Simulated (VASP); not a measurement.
## Li7Be8H24 (a cell with a defect): single point with PBE+D3(BJ)

Li7Be8H24 (a cell with a defect):

```
CELL_PARAMETERS angstrom
0.00000 6.36229 4.45450
4.58146 0.00000 4.45450
4.58146 6.36229 0.00000
ATOMIC_POSITIONS crystal
Li 0.43504 0.12928 0.33458
Li 0.57312 0.35984 0.72972
Li 0.90081 0.09584 0.79047
Li 0.13095 0.40130 0.15819
Li 0.01606 0.88247 0.22618
Li 0.45587 0.61516 0.33995
Li 0.54589 0.92179 0.65559
Be 0.22096 0.32204 0.77063
Be 0.78397 0.26454 0.19712
Be 0.01440 0.97967 0.48917
Be 0.46034 0.99805 0.03181
Be 0.76764 0.71834 0.23480
Be 0.19333 0.77093 0.75804
Be 0.52577 0.51378 0.99531
Be 0.99531 0.51530 0.51378
H 0.25225 0.02307 0.68144
H 0.99735 0.79935 0.99998
H 0.28678 0.89730 0.27401
H 0.43746 0.24699 0.01825
H 0.15557 0.51335 0.87714
H 0.54149 0.71097 0.45043
H 0.28585 0.55634 0.22169
H 0.10762 0.25579 0.44894
H 0.88459 0.61052 0.36626
H 0.65352 0.32614 0.11785
H 0.93559 0.15845 0.30721
H 0.64173 0.92601 0.08714
H 0.79171 0.52677 0.15650
H 0.48689 0.29650 0.53994
H 0.76007 0.42572 0.75353
H 0.97730 0.76862 0.47994
H 0.74238 0.99570 0.31552
H 0.01676 0.19390 0.97516
H 0.72496 0.06366 0.70896
H 0.59274 0.71995 0.94688
H 0.34009 0.09327 0.91672
H 0.05718 0.81508 0.67100
H 0.41269 0.63472 0.85758
H 0.11136 0.43997 0.63973
```

```yaml
Program: VASP 6.6.1
Task: single point
Functional: PBE
Dispersion: D3(BJ)
Potentials_or_basis: VASP PAW PBE potentials, release 64 (Li_sv, Be, H)
Cutoff: 520 eV
k_mesh: 2 × 2 × 2
Occupations: fermi-dirac, width 0.05 eV
Spin: no spin polarisation
```

The largest force is 1.644 eV/Å. The band gap on the k mesh is 1.79 eV, indirect (least direct gap 2.41 eV) and the dispersion energy per atom is -0.138 eV.

Forces in eV/Å, atoms in the order of the input:
```
Li  -0.095 -0.067 -0.235
Li  -0.205 -0.759  0.341
Li   0.663  0.305 -0.016
Li  -0.026  0.158 -0.033
Li  -0.738 -0.136  0.795
Li  -0.288 -0.483 -0.352
Li   0.267  0.228 -0.072
Be  -0.274 -0.389 -0.317
Be  -0.539  1.491  0.434
Be  -0.060 -0.828  0.109
Be  -0.591  0.201  0.407
Be   0.055 -0.232  0.695
Be   0.145  0.688  0.320
Be   0.173 -0.742  0.302
Be  -0.559  0.682 -0.340
H   -0.810  0.126 -0.509
H    0.306  0.132  0.079
H    0.613 -0.139 -0.166
H    0.678  0.530 -0.059
H   -0.858  0.085  0.385
H    0.641 -0.160 -0.672
H    0.060  0.085 -0.434
H   -0.032 -0.268 -0.708
H   -0.401  0.073 -0.149
H    0.254 -1.132 -0.439
H    0.155  0.601  0.222
H   -0.017  0.344 -0.061
H    0.054  0.168 -0.324
H    0.390 -0.078 -0.069
H   -0.123  0.143  0.348
H    0.631  0.083 -0.292
H    0.373 -0.688 -0.259
H    0.356 -0.231 -0.086
H   -0.431  0.498  0.453
H    0.341  0.068  0.307
H   -0.258 -0.165 -0.233
H    0.274  0.054  0.396
H    0.008 -0.215  0.014
H   -0.131 -0.032  0.219
```

Levels at points of the mesh, in eV from the valence-band top:
| k point | band 29 | band 30 | band 31 | band 32 | band 33 | band 34 |
| --- | --- | --- | --- | --- | --- | --- |
| (0.00, 0.00, 0.00) | -1.59 | -1.07 | -0.61 | 1.79 | 2.80 | 2.98 |
| (0.50, 0.00, 0.00) | -1.84 | -1.39 | -1.12 | 2.54 | 2.67 | 2.73 |
| (0.00, 0.50, 0.00) | -2.03 | -1.19 | -1.05 | 2.40 | 2.91 | 2.93 |
| (0.50, 0.50, 0.50) | -1.56 | -1.08 | -1.02 | 2.58 | 2.72 | 2.82 |
| (0.00, 0.00, 0.50) | -1.70 | -1.56 | -1.06 | 2.45 | 2.74 | 2.88 |
| (0.50, 0.50, 0.00) | -2.51 | -2.13 | -1.81 | 2.15 | 2.17 | 2.43 |
| (0.50, 0.00, 0.50) | -1.29 | -0.73 | 0.00 | 2.62 | 2.89 | 3.12 |
| (0.00, 0.50, 0.50) | -2.43 | -1.92 | -1.53 | 1.84 | 2.12 | 2.37 |

Wall time 14 min on 1 thread of Intel(R) Xeon(R) Platinum 8259CL CPU @ 2.50GHz (Skylake/Cascade Lake), on a shared host, peak memory 0.44 GiB.

Caveat: the k mesh is coarse (spacing up to 0.55 Å⁻¹), so the values aren't converged; the cell carries a net charge on a neutralising background, which shifts energy and pressure; the cell is charged against a uniform background, so pressure and absolute levels hang on convention. Expect the measured gap to be larger: semilocal functionals such as PBE lack the derivative discontinuity.
